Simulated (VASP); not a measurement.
# BaGa2H2 (P-3m1) in VASP: further runs

BaGa2H2 is run at these levels: r2SCAN; tasks: single point.

Everything below comes from runs of VASP 6.6.1. Logs are shortened: lines on timing, memory, paths and dates and some standing lists are left out, and cuts for length are marked.

### 1 The cell of the first run

The structure is trigonal, space group P-3m1 (No. 164). The conventional cell has a = 4.514 Å, b = 4.514 Å, c = 4.958 Å, α = 90.00°, β = 90.00°, γ = 120.00°. Within 3.5 Å of Ba (site symmetry -3m) lie 6 H at 2.69 Å and 6 Ga at 3.49 Å. Ga (site symmetry 3m) has 1 H at 1.67 Å within 2.2 Å. Within 2.2 Å of H (site symmetry 3m) lie 1 Ga at 1.67 Å.

### 2 Single point, r2SCAN

File POSCAR:

```
BaGa2H2
1.0
    4.5136542752      0.0000000000      0.0000000000
   -2.2568271376      3.9089392662      0.0000000000
    0.0000000000      0.0000000000      4.9582750022
Ba Ga H
1 2 2
Direct
    0.0000000000      0.0000000000      0.0000000000
    0.3333333333      0.6666666667      0.4679703908
    0.6666666667      0.3333333333      0.5320296092
    0.3333333333      0.6666666667      0.1308140631
    0.6666666667      0.3333333333      0.8691859369
```

File INCAR.step1:

```
SYSTEM = BaGa2H2
PREC = Accurate
ENCUT = 520
ISMEAR = -1
SIGMA = 0.1
LREAL = .FALSE.
LASPH = .TRUE.
NELM = 100
NBANDS = 27
GGA = PE
ALGO = Normal
EDIFF = 1E-4
LWAVE = .TRUE.
LCHARG = .FALSE.
```

File INCAR.step2:

```
SYSTEM = BaGa2H2
PREC = Accurate
ENCUT = 520
EDIFF = 1E-7
ISMEAR = -1
SIGMA = 0.1
LREAL = .FALSE.
LASPH = .TRUE.
NELM = 100
ALGO = Normal
ISIF = 2
LWAVE = .FALSE.
LCHARG = .TRUE.
METAGGA = R2SCAN
LMIXTAU = .TRUE.
LELF = .TRUE.
LVHAR = .TRUE.
NBANDS = 27
ISTART = 1
```

File KPOINTS:

```
Automatic mesh
0
G
  8 8 7
  0 0 0
```

Potentials or basis: VASP PAW PBE potentials, release 64 (Ba_sv, Ga_d, H).

On the command line:

```
$ cat potpaw_PBE.64/Ba_sv/POTCAR potpaw_PBE.64/Ga_d/POTCAR potpaw_PBE.64/H/POTCAR > POTCAR
$ cp INCAR.step1 INCAR
$ mpirun -np 1 vasp_std > vasp.out
$ cp INCAR.step2 INCAR
$ mpirun -np 1 vasp_std > vasp.out
```

OUTCAR:

```text
SYSTEM = BaGa2H2
   PREC = Accurate
   ENCUT = 520
   EDIFF = 1E-7
   ISMEAR = -1
   LREAL = .FALSE.
   LASPH = .TRUE.
   NELM = 100
   ISIF = 2
   METAGGA = R2SCAN
   ISTART = 1

 ion  position               nearest neighbor table
   1  0.000  0.000  0.000-   4 2.69   5 2.69   4 2.69   5 2.69   5 2.69   4 2.69   2 3.49   3 3.49
                             2 3.49   3 3.49   2 3.49   3 3.49   3 3.71   2 3.71   2 3.71   3 3.71
   2  0.333  0.667  0.468-   4 1.67   3 2.63   3 2.63   3 2.63   1 3.49   1 3.49   1 3.49   1 3.71
                             1 3.71   1 3.71
   3  0.667  0.333  0.532-   5 1.67   2 2.63   2 2.63   2 2.63   1 3.49   1 3.49   1 3.49   1 3.71
                             1 3.71   1 3.71
   4  0.333  0.667  0.131-   2 1.67   1 2.69   1 2.69   1 2.69
   5  0.667  0.333  0.869-   3 1.67   1 2.69   1 2.69   1 2.69

  LATTYP: Found a hexagonal cell.
 ALAT       =     4.5136542752
 C/A-ratio  =     1.0985057118

  Lattice vectors:

 A1 = (   4.5136542752,   0.0000000000,   0.0000000000)
 A2 = (  -2.2568271376,   3.9089392662,   0.0000000000)
 A3 = (   0.0000000000,   0.0000000000,   4.9582750022)

Analysis of symmetry for initial positions (statically):
=====================================================================
 Subroutine PRICEL returns:
 Original cell was already a primitive cell.

 Routine SETGRP: Setting up the symmetry group for a
 hexagonal supercell.

 Subroutine GETGRP returns: Found 12 space group operations
 (whereof 12 operations were pure point group operations)
 out of a pool of 24 trial point group operations.

The static configuration has the point symmetry D_3d.

Analysis of symmetry for dynamics (positions and initial velocities):
=====================================================================
 Subroutine PRICEL returns:
 Original cell was already a primitive cell.

 Routine SETGRP: Setting up the symmetry group for a
 hexagonal supercell.

 Subroutine GETGRP returns: Found 12 space group operations
 (whereof 12 operations were pure point group operations)
 out of a pool of 24 trial point group operations.

The dynamic configuration has the point symmetry D_3d.

 Subroutine INISYM returns: Found 12 space group operations
 (whereof 12 operations are pure point group operations),
 and found     1 'primitive' translations

----------------------------------------------------------------------------------------

                                     Primitive cell

  volume of cell :      87.4818

  direct lattice vectors                    reciprocal lattice vectors
     4.513654275  0.000000000  0.000000000     0.221549977  0.127911939  0.000000000
    -2.256827138  3.908939266  0.000000000     0.000000000  0.255823878  0.000000000
     0.000000000  0.000000000  4.958275002     0.000000000  0.000000000  0.201683045

  length of vectors
     4.513654275  4.513654275  4.958275002     0.255823878  0.255823878  0.201683045

  position of ions in fractional coordinates (direct lattice)
     0.000000000  0.000000000  0.000000000
     0.333333333  0.666666667  0.467970391
     0.666666667  0.333333333  0.532029609
     0.333333333  0.666666667  0.130814063
     0.666666667  0.333333333  0.869185937

  ion indices of the primitive-cell ions
   primitive index   ion index
                 1           1
                 2           2
                 3           3
                 4           4
                 5           5

----------------------------------------------------------------------------------------

 KPOINTS: Automatic mesh

Automatic generation of k-mesh.
 Grid dimensions read from file:
 generate k-points for:    8    8    7

 Generating k-lattice:

  Cartesian coordinates                     Fractional coordinates (reciprocal lattice)
     0.027693747  0.015988992  0.000000000     0.125000000 -0.000000000  0.000000000
     0.000000000  0.031977985  0.000000000     0.000000000  0.125000000  0.000000000
     0.000000000  0.000000000  0.028811864     0.000000000  0.000000000  0.142857143

  Length of vectors
     0.031977985  0.031977985  0.028811864

  Shift w.r.t. Gamma in fractional coordinates (k-lattice)
     0.000000000  0.000000000  0.000000000

 Subroutine IBZKPT returns following result:
 ===========================================

 Found     55 irreducible k-points:

 Following reciprocal coordinates:
            Coordinates               Weight
  0.000000  0.000000  0.000000      1.000000
  0.125000  0.000000  0.000000      6.000000
  0.250000  0.000000  0.000000      6.000000
  0.375000  0.000000  0.000000      6.000000
  0.500000  0.000000  0.000000      3.000000
  0.125000  0.125000  0.000000      6.000000
[... 16 lines left out ...]
 -0.125000  0.500000  0.142857     12.000000
  0.250000  0.250000  0.142857     12.000000
 [... further k-points ...]
   k-points           NKPTS =     55   k-points in BZ     NKDIM =     55   number of bands    NBANDS=     27
   number of dos      NEDOS =    301   number of ions     NIONS =      5
   total plane-waves  NPLWV =  51840
   dimension x,y,z NGX =    36 NGY =   36 NGZ =   40
   dimension x,y,z NGXF=    72 NGYF=   72 NGZF=   80
   ions per type =               1   2   2
   NGX,Y,Z   is equivalent  to a cutoff of  13.26, 13.26, 13.41 a.u.
   NGXF,Y,Z  is equivalent  to a cutoff of  26.52, 26.52, 26.82 a.u.
 SYSTEM =  BaGa2H2
   PREC   = accura    normal or accurate (medium, high low for compatibility)
   ISTART =      1    job   : 0-new  1-cont  2-samecut
   ICHARG =      0    charge: 1-file 2-atom 10-const
   ISPIN  =      1    spin polarized calculation?
   LNONCOLLINEAR =      F non collinear calculations
   LSORBIT =      F    spin-orbit coupling
   LASPH  =      T    aspherical Exc in radial PAW
   ENCUT  =  520.0 eV  38.22 Ry    6.18 a.u.   8.39  8.39  9.22*2*pi/ulx,y,z
   NELM   =    100;   NELMIN=  2; NELMDL=  0     # of ELM steps
   EDIFF  = 0.1E-06   stopping-criterion for ELM
   LREAL  =      F    real-space projection
   EDIFFG = 0.1E-05   stopping-criterion for IOM
   NSW    =      0    number of steps for IOM
   IBRION =     -1    ionic relax: 0-MD 1-quasi-New 2-CG
   NFREE  =      0    steps in history (QN), initial steepest desc. (CG)
   ISIF   =      2    stress and relaxation
   ISYM   =      2    0-nonsym 1-usesym 2-fastsym
   POTIM  = 0.5000    time-step for ionic-motion
   TEBEG  =    0.0;   TEEND  =   0.0 temperature during run
   PSTRESS=    0.0 pullay stress
   NELECT =      38.0000    total number of electrons
   NUPDOWN=      -1.0000    fix difference up-down
   EMIN   =  10.00;   EMAX   =-10.00  energy-range for DOS
   EFERMI =   0.00;   METHOD = LEGACY
   ISMEAR =    -1;   SIGMA  =   0.10  broadening in eV -4-tet -1-fermi 0-gaus
   EFERMI_NEDOS =   21; number of points for ismear=-14 and -15
   IALGO  =     38    algorithm
   IMIX   =      4    mixing-type and parameters
     AMIX     =   0.40;   BMIX     =  1.00
     AMIX_MAG =   1.60;   BMIX_MAG =  1.00
  volume/ion in A,a.u.               =      17.50       118.07
  Fermi-wavevector in a.u.,A,eV,Ry     =   1.239834  2.342946 20.914706  1.537187
  Thomas-Fermi vector in A             =   2.374300
   LORBIT       =      0    0 simple, 1 ext, 2 COOP (PROOUT), +10 PAW based schemes
   METAGGA = R2SCAN    functional components
   LHFCALC =     F    Hartree Fock is set to
   AEXX    =    0.0000 exact exchange contribution
   IVDW    =     0    specifies the selected vdW correction
   LEPSILON=     F    determine dielectric tensor
   LRPA    =     F    only Hartree local field effects (RPA)
 non-spin polarized calculation
  energy-cutoff  :      520.00
  volume of cell :       87.48
 maximum number of plane-waves:      2389
 NGX is ok and might be reduce to    36
   NGX = 17   NGY = 17   NGZ = 19

 number of electron      38.0000002 magnetization

 Free energy of the ion-electron system (eV)
  ---------------------------------------------------
  ext. energy  EPLUGINS =         0.00000000
  ---------------------------------------------------
  free energy    TOTEN  =       -58.90256113 eV

  energy without entropy =      -58.89465073  energy(sigma->0) =      -58.89860593

 E-fermi :   3.7593     XC(G=0): -10.3703

 val. band max:        3.6159733196   @ k =   0.0000   0.0000   0.2857
 cond. band min:       3.8935387902   @ k =   0.3750   0.0000   0.1429
 fundamental gap:      0.2775654706
 Fermi energy:         3.7593170543

 k-point     1 :       0.0000    0.0000    0.0000
  band No.  band energies     occupation
      1     -25.3272      2.00000
      2     -11.6124      2.00000
      3     -11.4719      2.00000
      4     -11.4719      2.00000
      5     -11.4680      2.00000
      6     -11.4680      2.00000
[... 19 lines left out ...]
     26       8.0492      0.00000
     27       8.0492      0.00000

 k-point     2 :       0.1250    0.0000    0.0000
  band No.  band energies     occupation
      1     -25.3223      2.00000
      2     -11.6115      2.00000
      3     -11.5034      2.00000
      4     -11.4980      2.00000
      5     -11.4600      2.00000
      6     -11.4580      2.00000
[... 19 lines left out ...]
     26       8.3442      0.00000
     27       9.0527      0.00000

 k-point     3 :       0.2500    0.0000    0.0000
  band No.  band energies     occupation
      1     -25.3104      2.00000
      2     -11.6096      2.00000
      3     -11.5464      2.00000
      4     -11.5290      2.00000
      5     -11.4654      2.00000
      6     -11.4503      2.00000
[... 19 lines left out ...]
     26       9.4338      0.00000
     27      10.3705      0.00000

 k-point     4 :       0.3750    0.0000    0.0000
  band No.  band energies     occupation
      1     -25.2985      2.00000
      2     -11.6080      2.00000
      3     -11.5789      2.00000
      4     -11.5509      2.00000
      5     -11.4736      2.00000
      6     -11.4481      2.00000
[... 19 lines left out ...]
     26      10.0482      0.00000
     27      11.0840      0.00000

 k-point     5 :       0.5000    0.0000    0.0000
  band No.  band energies     occupation
      1     -25.2935      2.00000
      2     -11.6066      2.00000
      3     -11.5917      2.00000
      4     -11.5585      2.00000
      5     -11.4771      2.00000
      6     -11.4490      2.00000
[... 19 lines left out ...]
     26      10.7316      0.00000
     27      12.4607      0.00000

 k-point     6 :       0.1250    0.1250    0.0000
  band No.  band energies     occupation
      1     -25.3139      2.00000
      2     -11.6100      2.00000
      3     -11.5302      2.00000
      4     -11.5287      2.00000
      5     -11.4688      2.00000
      6     -11.4445      2.00000
[... 444 lines left out ...]
      1     -25.3011      2.00000
      2     -11.6054      2.00000
      3     -11.5702      2.00000
      4     -11.5488      2.00000
      5     -11.4829      2.00000
      6     -11.4347      2.00000
[... 19 lines left out ...]
     26       9.2377      0.00000
     27      10.4095      0.00000

 k-point    22 :       0.3750    0.1250    0.1429
  band No.  band energies     occupation
      1     -25.2927      2.00000
      2     -11.6030      2.00000
      3     -11.5925      2.00000
      4     -11.5611      2.00000
      5     -11.4929      2.00000
      6     -11.4288      2.00000
[... 19 lines left out ...]
     26      10.3197      0.00000
     27      11.4283      0.00000

 k-point    23 :      -0.1250    0.5000    0.1429
  band No.  band energies     occupation
      1     -25.2927      2.00000
      2     -11.6029      2.00000
      3     -11.5937      2.00000
      4     -11.5598      2.00000
      5     -11.4937      2.00000
      6     -11.4269      2.00000
[... 19 lines left out ...]
     26      10.1346      0.00000
     27      11.0001      0.00000

 k-point    24 :       0.2500    0.2500    0.1429
  band No.  band energies     occupation
      1     -25.2927      2.00000
      2     -11.6077      2.00000
      3     -11.5883      2.00000
      4     -11.5643      2.00000
      5     -11.5006      2.00000
      6     -11.4146      2.00000
[... 19 lines left out ...]
     26      10.4452      0.00000
     27      10.6906      0.00000

 [... further k-points ...]

------------------------ aborting loop because EDIFF is reached ----------------------------------------

  FORCE on cell =-STRESS in cart. coord.  units (eV):
  Direction    XX          YY          ZZ          XY          YZ          ZX
  --------------------------------------------------------------------------------------
  -------------------------------------------------------------------------------------
  Total        0.2506776      0.2506776      0.2918208      0.0000000      0.0000000      0.0000000
  in kB        4.5910109      4.5910109      5.3445233      0.0000000      0.0000000      0.0000000
  external PRESSURE =       4.8421817 kB  Pullay stress =       0.0000000 kB

 VOLUME and BASIS-vectors are now :
 -----------------------------------------------------------------------------
  energy-cutoff  :      520.00
  volume of cell :       87.48
      direct lattice vectors                 reciprocal lattice vectors
     4.513654275  0.000000000  0.000000000     0.221549977  0.127911939  0.000000000
    -2.256827138  3.908939266  0.000000000     0.000000000  0.255823878  0.000000000
     0.000000000  0.000000000  4.958275002     0.000000000  0.000000000  0.201683045

 POSITION                                       TOTAL-FORCE (eV/Angst)
 -----------------------------------------------------------------------------------
      0.00000      0.00000      0.00000        -0.000000     -0.000000      0.000000
     -0.00000      2.60596      2.32033        -0.000000      0.000000      0.031329
      2.25683      1.30298      2.63795        -0.000000     -0.000000     -0.031329
     -0.00000      2.60596      0.64861         0.000000     -0.000000     -0.001194
      2.25683      1.30298      4.30966         0.000000     -0.000000      0.001194
 -----------------------------------------------------------------------------------
    total drift:                               -0.000000      0.000000     -0.000000

  FREE ENERGIE OF THE ION-ELECTRON SYSTEM (eV)
  ---------------------------------------------------
  free  energy   TOTEN  =       -58.9025611348 eV

  energy  without entropy=      -58.8946507266  energy(sigma->0) =      -58.89860593
```

Run time: 4.1 min. Hardware: 1 thread of Intel Xeon 6975P-C (Granite Rapids), shared host; peak memory 0.32 GiB.

Results:

| Item | Value |
| --- | --- |
| Free energy | -58.9026 eV |
| Pressure | 0.5 GPa |
| Largest force | 0.031 eV/Å |
| Band gap on the k mesh | zero (bands 19 and 20 overlap by 0.40 eV) |

Forces on the atoms (eV/Å):
```
Ba   0.000  0.000  0.000
Ga   0.000  0.000  0.031
Ga   0.000  0.000 -0.031
H    0.000  0.000 -0.001
H    0.000  0.000  0.001
```

Caveat: the PAW data sets were made with another functional, which shifts forces and pressure a little; spin-orbit coupling is left out, which moves the levels of the heavy elements.

### 3 Single point, r2SCAN

This run uses another cell than the first one, of 16.45 Å³/atom.

File POSCAR:

```
BaGa2H2
1.0
    4.4215130259     -0.0000000029      0.0000000000
   -2.2107565104      3.8291426050      0.0000000000
    0.0000000000      0.0000000000      4.8570573200
Ba Ga H
1 2 2
Direct
    0.0000000000      0.0000000000      0.0000000000
    0.3333333333      0.6666666667      0.4682484076
    0.6666666667      0.3333333333      0.5317515924
    0.3333333333      0.6666666667      0.1262701931
    0.6666666667      0.3333333333      0.8737298069
```

File INCAR.step1:

```
ALGO = Normal ; EDIFF = 1E-4
ENCUT = 520 ; GGA = PE
ISMEAR = -1 ; LASPH = T
LCHARG = F ; LREAL = F
LWAVE = T ; NBANDS = 27
NELM = 60 ; PREC = Accurate
SIGMA = 0.1
```

File INCAR.step2:

```
ALGO = Normal ; EDIFF = 1E-7
ENCUT = 520 ; ISIF = 2
ISMEAR = -1 ; ISTART = 1
LASPH = T ; LCHARG = T
LELF = T ; LMIXTAU = T
LREAL = F ; LVHAR = T
LWAVE = F ; METAGGA = R2SCAN
NBANDS = 27 ; NELM = 60
PREC = Accurate ; SIGMA = 0.1
```

File KPOINTS:

```
k-points
0
Gamma
  9 9 7
```

Potentials or basis: VASP PAW PBE potentials, release 64 (Ba_sv, Ga_d, H).

On the command line:

```
$ cat potpaw_PBE.64/Ba_sv/POTCAR potpaw_PBE.64/Ga_d/POTCAR potpaw_PBE.64/H/POTCAR > POTCAR
$ cp INCAR.step1 INCAR
$ mpirun -np 1 vasp_std > vasp.out
$ cp INCAR.step2 INCAR
$ mpirun -np 1 vasp_std > vasp.out
```

Run time: 5.5 min. Hardware: 1 thread of Intel Xeon 6975P-C (Granite Rapids), shared host; peak memory 0.32 GiB.

Results (log left out):

| Quantity | Value |
| --- | --- |
| Free energy | -58.8326 eV |
| Pressure | 4.0 GPa |
| Largest force | 0.017 eV/Å |
| Band gap on the k mesh | zero (bands 19 and 20 overlap by 0.44 eV) |

Forces in eV/Å, atoms in the order of the input:
```
Ba   0.000  0.000  0.000
Ga   0.000  0.000  0.017
Ga   0.000  0.000 -0.017
H    0.000  0.000 -0.003
H    0.000  0.000  0.003
```

Stress tensor (GPa, compression positive):
```
4.45 0.00 0.00
0.00 4.45 0.00
0.00 0.00 3.16
```

Levels at points of the mesh, in eV from the Fermi level:
```csv
k point,band 16,band 17,band 18,band 19,band 20,band 21,band 22,band 23
"(0.00, 0.00, 0.00)",-5.02,-3.69,-0.56,-0.56,0.58,4.01,4.14,4.14
```

Caveat: the cell stands under pressure; the PAW data sets were made with another functional, which shifts forces and pressure a little; spin-orbit coupling is left out, which moves the levels of the heavy elements.

The gap in the log of VASP goes by the Fermi energy; the results here count the filled bands.